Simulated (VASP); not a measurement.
# Sr2HfSnO6 (Fm-3m) in VASP: a series of runs

Runs on Sr2HfSnO6. Level: PBE. Tasks: single point, relaxation of the atoms.

Everything below comes from runs of VASP 6.6.1. Logs are shortened: lines on timing, memory, paths and dates and some standing lists are left out, and cuts for length are marked.

**1. The cell of the first run**

Symmetry: Fm-3m, No. 225, cubic system. Conventional cell: a = 8.206 Å, b = 8.206 Å, c = 8.206 Å, α = 90.00°, β = 90.00°, γ = 90.00°. Within 3.8 Å of Sr (site symmetry -43m) lie 12 O at 2.90 Å and 4 Hf at 3.55 Å and 4 Sn at 3.55 Å. Within 2.7 Å of Hf (site symmetry m-3m) lie 6 O at 2.06 Å. Sn (site symmetry m-3m) has 6 O at 2.05 Å within 2.7 Å. O (site symmetry 4mm) has 1 Sn at 2.05 Å and 1 Hf at 2.06 Å within 2.7 Å.

**2. Single point, PBE (strain -0.5%)**

Contents of INCAR:

```
SYSTEM = Sr2HfSnO6
ALGO = Normal
EDIFF = 1E-6
ENCUT = 520
GGA = PE
ISIF = 2
ISMEAR = -1
LASPH = .TRUE.
LCHARG = .FALSE.
LREAL = .FALSE.
LWAVE = .FALSE.
NBANDS = 51
NELM = 80
PREC = Accurate
SIGMA = 0.02
```

Contents of KPOINTS:

```
k-points
0
G
  4 4 4
  0 0 0
```

Contents of POSCAR:

```
Sr2HfSnO6
1.0
    0.0000000000      4.1028709680      4.1028709680
    4.1028709680      0.0000000000      4.1028709680
    4.1028709680      4.1028709680      0.0000000000
Sr Hf Sn O
2 1 1 6
Direct
    0.2500000000      0.2500000000      0.2500000000
    0.7500000000      0.7500000000      0.7500000000
    0.0000000000      0.0000000000      0.0000000000
    0.5000000000      0.5000000000      0.5000000000
    0.7493865121      0.2506134879      0.2506134879
    0.2506134879      0.7493865121      0.7493865121
    0.2506134879      0.7493865121      0.2506134879
    0.7493865121      0.2506134879      0.7493865121
    0.2506134879      0.2506134879      0.7493865121
    0.7493865121      0.7493865121      0.2506134879
```

Potentials or basis: VASP PAW PBE potentials, release 64 (Sr_sv, Hf_pv, Sn_d, O).

On the command line:

```bash
cat potpaw_PBE.64/Sr_sv/POTCAR potpaw_PBE.64/Hf_pv/POTCAR potpaw_PBE.64/Sn_d/POTCAR potpaw_PBE.64/O/POTCAR > POTCAR
mpirun -np 1 vasp_std > vasp.out
```

OUTCAR:

```text
SYSTEM = Sr2HfSnO6
   EDIFF = 1E-6
   ENCUT = 520
   GGA = PE
   ISIF = 2
   ISMEAR = -1
   LASPH = .TRUE.
   LREAL = .FALSE.
   NELM = 80
   PREC = Accurate

 ion  position               nearest neighbor table
   1  0.250  0.250  0.250-   5 2.90   7 2.90   9 2.90   6 2.90   8 2.90   9 2.90   6 2.90   7 2.90
                            10 2.90   5 2.90   8 2.90  10 2.90   3 3.55   3 3.55   4 3.55   3 3.55
   2  0.750  0.750  0.750-   6 2.90   7 2.90   9 2.90   5 2.90   8 2.90   9 2.90   5 2.90   7 2.90
                            10 2.90   6 2.90   8 2.90  10 2.90   4 3.55   4 3.55   4 3.55   3 3.55
   3  0.000  0.000  0.000-   5 2.06   6 2.06   7 2.06   8 2.06   9 2.06  10 2.06   2 3.55   2 3.55
                             2 3.55   1 3.55   1 3.55   1 3.55   2 3.55   1 3.55
   4  0.500  0.500  0.500-   5 2.05   6 2.05   7 2.05   8 2.05   9 2.05  10 2.05   1 3.55   1 3.55
                             1 3.55   2 3.55   2 3.55   2 3.55   2 3.55   1 3.55
   5  0.749  0.251  0.251-   4 2.05   3 2.06   1 2.90   1 2.90   2 2.90   2 2.90
   6  0.251  0.749  0.749-   4 2.05   3 2.06   2 2.90   1 2.90   1 2.90   2 2.90
   7  0.251  0.749  0.251-   4 2.05   3 2.06   1 2.90   1 2.90   2 2.90   2 2.90
   8  0.749  0.251  0.749-   4 2.05   3 2.06   2 2.90   1 2.90   1 2.90   2 2.90
   9  0.251  0.251  0.749-   4 2.05   3 2.06   1 2.90   1 2.90   2 2.90   2 2.90
  10  0.749  0.749  0.251-   4 2.05   3 2.06   2 2.90   1 2.90   1 2.90   2 2.90

  LATTYP: Found a face centered cubic cell.
 ALAT       =     8.2057419360

  Lattice vectors:

 A1 = (   0.0000000000,   4.1028709680,   4.1028709680)
 A2 = (   4.1028709680,   0.0000000000,   4.1028709680)
 A3 = (   4.1028709680,   4.1028709680,   0.0000000000)

Analysis of symmetry for initial positions (statically):
=====================================================================
 Subroutine PRICEL returns:
 Original cell was already a primitive cell.

 Routine SETGRP: Setting up the symmetry group for a
 face centered cubic supercell.

 Subroutine GETGRP returns: Found 48 space group operations
 (whereof 48 operations were pure point group operations)
 out of a pool of 48 trial point group operations.

The static configuration has the point symmetry O_h .

Analysis of symmetry for dynamics (positions and initial velocities):
=====================================================================
 Subroutine PRICEL returns:
 Original cell was already a primitive cell.

 Routine SETGRP: Setting up the symmetry group for a
 face centered cubic supercell.

 Subroutine GETGRP returns: Found 48 space group operations
 (whereof 48 operations were pure point group operations)
 out of a pool of 48 trial point group operations.

The dynamic configuration has the point symmetry O_h .

 Subroutine INISYM returns: Found 48 space group operations
 (whereof 48 operations are pure point group operations),
 and found     1 'primitive' translations

----------------------------------------------------------------------------------------

                                     Primitive cell

  volume of cell :     138.1318

  direct lattice vectors                    reciprocal lattice vectors
     0.000000000  4.102870968  4.102870968    -0.121865885  0.121865885  0.121865885
     4.102870968  0.000000000  4.102870968     0.121865885 -0.121865885  0.121865885
     4.102870968  4.102870968  0.000000000     0.121865885  0.121865885 -0.121865885

  length of vectors
     5.802335768  5.802335768  5.802335768     0.211077904  0.211077904  0.211077904

  position of ions in fractional coordinates (direct lattice)
     0.250000000  0.250000000  0.250000000
     0.750000000  0.750000000  0.750000000
     0.000000000  0.000000000  0.000000000
     0.500000000  0.500000000  0.500000000
     0.749386512  0.250613488  0.250613488
     0.250613488  0.749386512  0.749386512
     0.250613488  0.749386512  0.250613488
     0.749386512  0.250613488  0.749386512
     0.250613488  0.250613488  0.749386512
     0.749386512  0.749386512  0.250613488

  ion indices of the primitive-cell ions
   primitive index   ion index
                 1           1
                 2           2
                 3           3
                 4           4
                 5           5
                 6           6
                 7           7
                 8           8
                 9           9
                10          10

----------------------------------------------------------------------------------------

 KPOINTS: k-points

Automatic generation of k-mesh.
 Grid dimensions read from file:
 generate k-points for:    4    4    4

 Generating k-lattice:

  Cartesian coordinates                     Fractional coordinates (reciprocal lattice)
    -0.030466471  0.030466471  0.030466471     0.250000000  0.000000000  0.000000000
     0.030466471 -0.030466471  0.030466471     0.000000000  0.250000000  0.000000000
     0.030466471  0.030466471 -0.030466471     0.000000000  0.000000000  0.250000000

  Length of vectors
     0.052769476  0.052769476  0.052769476

  Shift w.r.t. Gamma in fractional coordinates (k-lattice)
     0.000000000  0.000000000  0.000000000

 Subroutine IBZKPT returns following result:
 ===========================================

 Found      8 irreducible k-points:

 Following reciprocal coordinates:
            Coordinates               Weight
  0.000000  0.000000  0.000000      1.000000
  0.250000  0.000000  0.000000      8.000000
  0.500000  0.000000  0.000000      4.000000
  0.250000  0.250000  0.000000      6.000000
  0.500000  0.250000  0.000000     24.000000
 -0.250000  0.250000  0.000000     12.000000
  0.500000  0.500000  0.000000      3.000000
 -0.250000  0.500000  0.250000      6.000000
   k-points           NKPTS =      8   k-points in BZ     NKDIM =      8   number of bands    NBANDS=     51
   number of dos      NEDOS =    301   number of ions     NIONS =     10
   total plane-waves  NPLWV = 110592
   dimension x,y,z NGX =    48 NGY =   48 NGZ =   48
   dimension x,y,z NGXF=    96 NGYF=   96 NGZF=   96
   ions per type =               2   1   1   6
   NGX,Y,Z   is equivalent  to a cutoff of  13.75, 13.75, 13.75 a.u.
   NGXF,Y,Z  is equivalent  to a cutoff of  27.51, 27.51, 27.51 a.u.
 SYSTEM =  Sr2HfSnO6
   PREC   = accura    normal or accurate (medium, high low for compatibility)
   ISTART =      0    job   : 0-new  1-cont  2-samecut
   ICHARG =      2    charge: 1-file 2-atom 10-const
   ISPIN  =      1    spin polarized calculation?
   LNONCOLLINEAR =      F non collinear calculations
   LSORBIT =      F    spin-orbit coupling
   LASPH  =      T    aspherical Exc in radial PAW
   ENCUT  =  520.0 eV  38.22 Ry    6.18 a.u.  10.79 10.79 10.79*2*pi/ulx,y,z
   NELM   =     80;   NELMIN=  2; NELMDL= -5     # of ELM steps
   EDIFF  = 0.1E-05   stopping-criterion for ELM
   LREAL  =      F    real-space projection
   EDIFFG = 0.1E-04   stopping-criterion for IOM
   NSW    =      0    number of steps for IOM
   IBRION =     -1    ionic relax: 0-MD 1-quasi-New 2-CG
   NFREE  =      0    steps in history (QN), initial steepest desc. (CG)
   ISIF   =      2    stress and relaxation
   ISYM   =      2    0-nonsym 1-usesym 2-fastsym
   POTIM  = 0.5000    time-step for ionic-motion
   TEBEG  =    0.0;   TEEND  =   0.0 temperature during run
   PSTRESS=    0.0 pullay stress
   NELECT =      80.0000    total number of electrons
   NUPDOWN=      -1.0000    fix difference up-down
   EMIN   =  10.00;   EMAX   =-10.00  energy-range for DOS
   EFERMI =   0.00;   METHOD = LEGACY
   ISMEAR =    -1;   SIGMA  =   0.02  broadening in eV -4-tet -1-fermi 0-gaus
   EFERMI_NEDOS =   21; number of points for ismear=-14 and -15
   IALGO  =     38    algorithm
   IMIX   =      4    mixing-type and parameters
     AMIX     =   0.40;   BMIX     =  1.00
     AMIX_MAG =   1.60;   BMIX_MAG =  1.00
  volume/ion in A,a.u.               =      13.81        93.22
  Fermi-wavevector in a.u.,A,eV,Ry     =   1.364605  2.578730 25.336047  1.862147
  Thomas-Fermi vector in A             =   2.490906
   LORBIT       =      0    0 simple, 1 ext, 2 COOP (PROOUT), +10 PAW based schemes
   GGA     = PE    functional components
   LHFCALC =     F    Hartree Fock is set to
   AEXX    =    0.0000 exact exchange contribution
   IVDW    =     0    specifies the selected vdW correction
   LEPSILON=     F    determine dielectric tensor
   LRPA    =     F    only Hartree local field effects (RPA)
 non-spin polarized calculation
  energy-cutoff  :      520.00
  volume of cell :      138.13
 maximum number of plane-waves:      3750
 NGX is ok and might be reduce to    48
   NGX = 21   NGY = 21   NGZ = 21

 number of electron      79.9999986 magnetization

 Free energy of the ion-electron system (eV)
  ---------------------------------------------------
  ext. energy  EPLUGINS =         0.00000000
  ---------------------------------------------------
  free energy    TOTEN  =       -74.64986934 eV

  energy without entropy =      -74.64986934  energy(sigma->0) =      -74.64986934

 E-fermi :   3.8811     XC(G=0): -10.7669

 val. band max:        3.3991032124   @ k =   0.0000   0.0000   0.0000
 cond. band min:       7.3469182178   @ k =   0.0000   0.0000   0.0000
 fundamental gap:      3.9478150054
 Fermi energy:         3.8810526679

 k-point     1 :       0.0000    0.0000    0.0000
  band No.  band energies     occupation
      1     -29.8826      2.00000
      2     -29.8532      2.00000
      3     -25.4664      2.00000
      4     -25.4664      2.00000
      5     -25.4664      2.00000
      6     -16.7160      2.00000
[... 43 lines left out ...]
     50      10.0959      0.00000
     51      11.8923      0.00000

 k-point     2 :       0.2500    0.0000    0.0000
  band No.  band energies     occupation
      1     -29.8783      2.00000
      2     -29.8572      2.00000
      3     -25.4666      2.00000
      4     -25.4666      2.00000
      5     -25.4665      2.00000
      6     -16.7044      2.00000
[... 43 lines left out ...]
     50      10.6102      0.00000
     51      11.7725      0.00000

 k-point     3 :       0.5000    0.0000    0.0000
  band No.  band energies     occupation
      1     -29.8680      2.00000
      2     -29.8672      2.00000
      3     -25.4668      2.00000
      4     -25.4668      2.00000
      5     -25.4667      2.00000
      6     -16.6926      2.00000
[... 43 lines left out ...]
     50      10.8391      0.00000
     51      11.4164      0.00000

 k-point     4 :       0.2500    0.2500    0.0000
  band No.  band energies     occupation
      1     -29.8777      2.00000
      2     -29.8577      2.00000
      3     -25.4669      2.00000
      4     -25.4669      2.00000
      5     -25.4660      2.00000
      6     -16.7146      2.00000
[... 43 lines left out ...]
     50      10.6349      0.00000
     51      11.2608      0.00000

 k-point     5 :       0.5000    0.2500    0.0000
  band No.  band energies     occupation
      1     -29.8712      2.00000
      2     -29.8639      2.00000
      3     -25.4670      2.00000
      4     -25.4670      2.00000
      5     -25.4659      2.00000
      6     -16.7169      2.00000
[... 43 lines left out ...]
     50      11.2303      0.00000
     51      11.2833      0.00000

 k-point     6 :      -0.2500    0.2500    0.0000
  band No.  band energies     occupation
      1     -29.8726      2.00000
      2     -29.8626      2.00000
      3     -25.4668      2.00000
      4     -25.4667      2.00000
      5     -25.4665      2.00000
      6     -16.7139      2.00000
[... 43 lines left out ...]
     50      10.9987      0.00000
     51      11.3364      0.00000

 k-point     7 :       0.5000    0.5000    0.0000
  band No.  band energies     occupation
      1     -29.8728      2.00000
      2     -29.8622      2.00000
      3     -25.4673      2.00000
      4     -25.4673      2.00000
      5     -25.4650      2.00000
      6     -16.7403      2.00000
[... 43 lines left out ...]
     50      11.7856      0.00000
     51      11.8040      0.00000

 k-point     8 :      -0.2500    0.5000    0.2500
  band No.  band energies     occupation
      1     -29.8675      2.00000
      2     -29.8675      2.00000
      3     -25.4675      2.00000
      4     -25.4661      2.00000
      5     -25.4661      2.00000
      6     -16.7336      2.00000
[... 43 lines left out ...]
     50      11.1432      0.00000
     51      11.2876      0.00000

------------------------ aborting loop because EDIFF is reached ----------------------------------------

  FORCE on cell =-STRESS in cart. coord.  units (eV):
  Direction    XX          YY          ZZ          XY          YZ          ZX
  --------------------------------------------------------------------------------------
  -------------------------------------------------------------------------------------
  Total        1.9286816      1.9286816      1.9286816      0.0000000      0.0000000     -0.0000000
  in kB       22.3705958     22.3705958     22.3705958      0.0000000      0.0000000     -0.0000000
  external PRESSURE =      22.3705958 kB  Pullay stress =       0.0000000 kB

 VOLUME and BASIS-vectors are now :
 -----------------------------------------------------------------------------
  energy-cutoff  :      520.00
  volume of cell :      138.13
      direct lattice vectors                 reciprocal lattice vectors
     0.000000000  4.102870968  4.102870968    -0.121865885  0.121865885  0.121865885
     4.102870968  0.000000000  4.102870968     0.121865885 -0.121865885  0.121865885
     4.102870968  4.102870968  0.000000000     0.121865885  0.121865885 -0.121865885

 POSITION                                       TOTAL-FORCE (eV/Angst)
 -----------------------------------------------------------------------------------
      2.05144      2.05144      2.05144        -0.000000     -0.000000      0.000000
      6.15431      6.15431      6.15431        -0.000000      0.000000      0.000000
      0.00000      0.00000      0.00000        -0.000000      0.000000      0.000000
      4.10287      4.10287      4.10287        -0.000000      0.000000      0.000000
      2.05647      4.10287      4.10287        -0.202786      0.000000      0.000000
      6.14927      4.10287      4.10287         0.202786      0.000000      0.000000
      4.10287      2.05647      4.10287        -0.000000     -0.202786      0.000000
      4.10287      6.14927      4.10287        -0.000000      0.202786      0.000000
      4.10287      4.10287      2.05647        -0.000000      0.000000     -0.202786
      4.10287      4.10287      6.14927        -0.000000      0.000000      0.202786
 -----------------------------------------------------------------------------------
    total drift:                               -0.000000     -0.000000     -0.000000

  FREE ENERGIE OF THE ION-ELECTRON SYSTEM (eV)
  ---------------------------------------------------
  free  energy   TOTEN  =       -74.6498693423 eV

  energy  without entropy=      -74.6498693423  energy(sigma->0) =      -74.64986934
```

It took 2.9 min on 1 thread of AMD EPYC, shared host; peak memory 0.31 GiB.

What came out:

| Item | Value |
| --- | --- |
| Free energy | -74.6499 eV |
| Pressure | 2.2 GPa |
| Largest force | 0.203 eV/Å |
| Band gap on the k mesh | 3.95 eV |

Forces on the atoms (eV/Å):
```
Sr   0.000  0.000  0.000
Sr   0.000  0.000  0.000
Hf   0.000  0.000  0.000
Sn   0.000  0.000  0.000
O   -0.203  0.000  0.000
O    0.203  0.000  0.000
O    0.000 -0.203  0.000
O    0.000  0.203  0.000
O    0.000  0.000 -0.203
O    0.000  0.000  0.203
```

Caveat: the cell differs from its parent crystal (strain -0.5%); spin-orbit coupling is left out, which moves the levels of the heavy elements.

(Continued in part 2 of 2.)
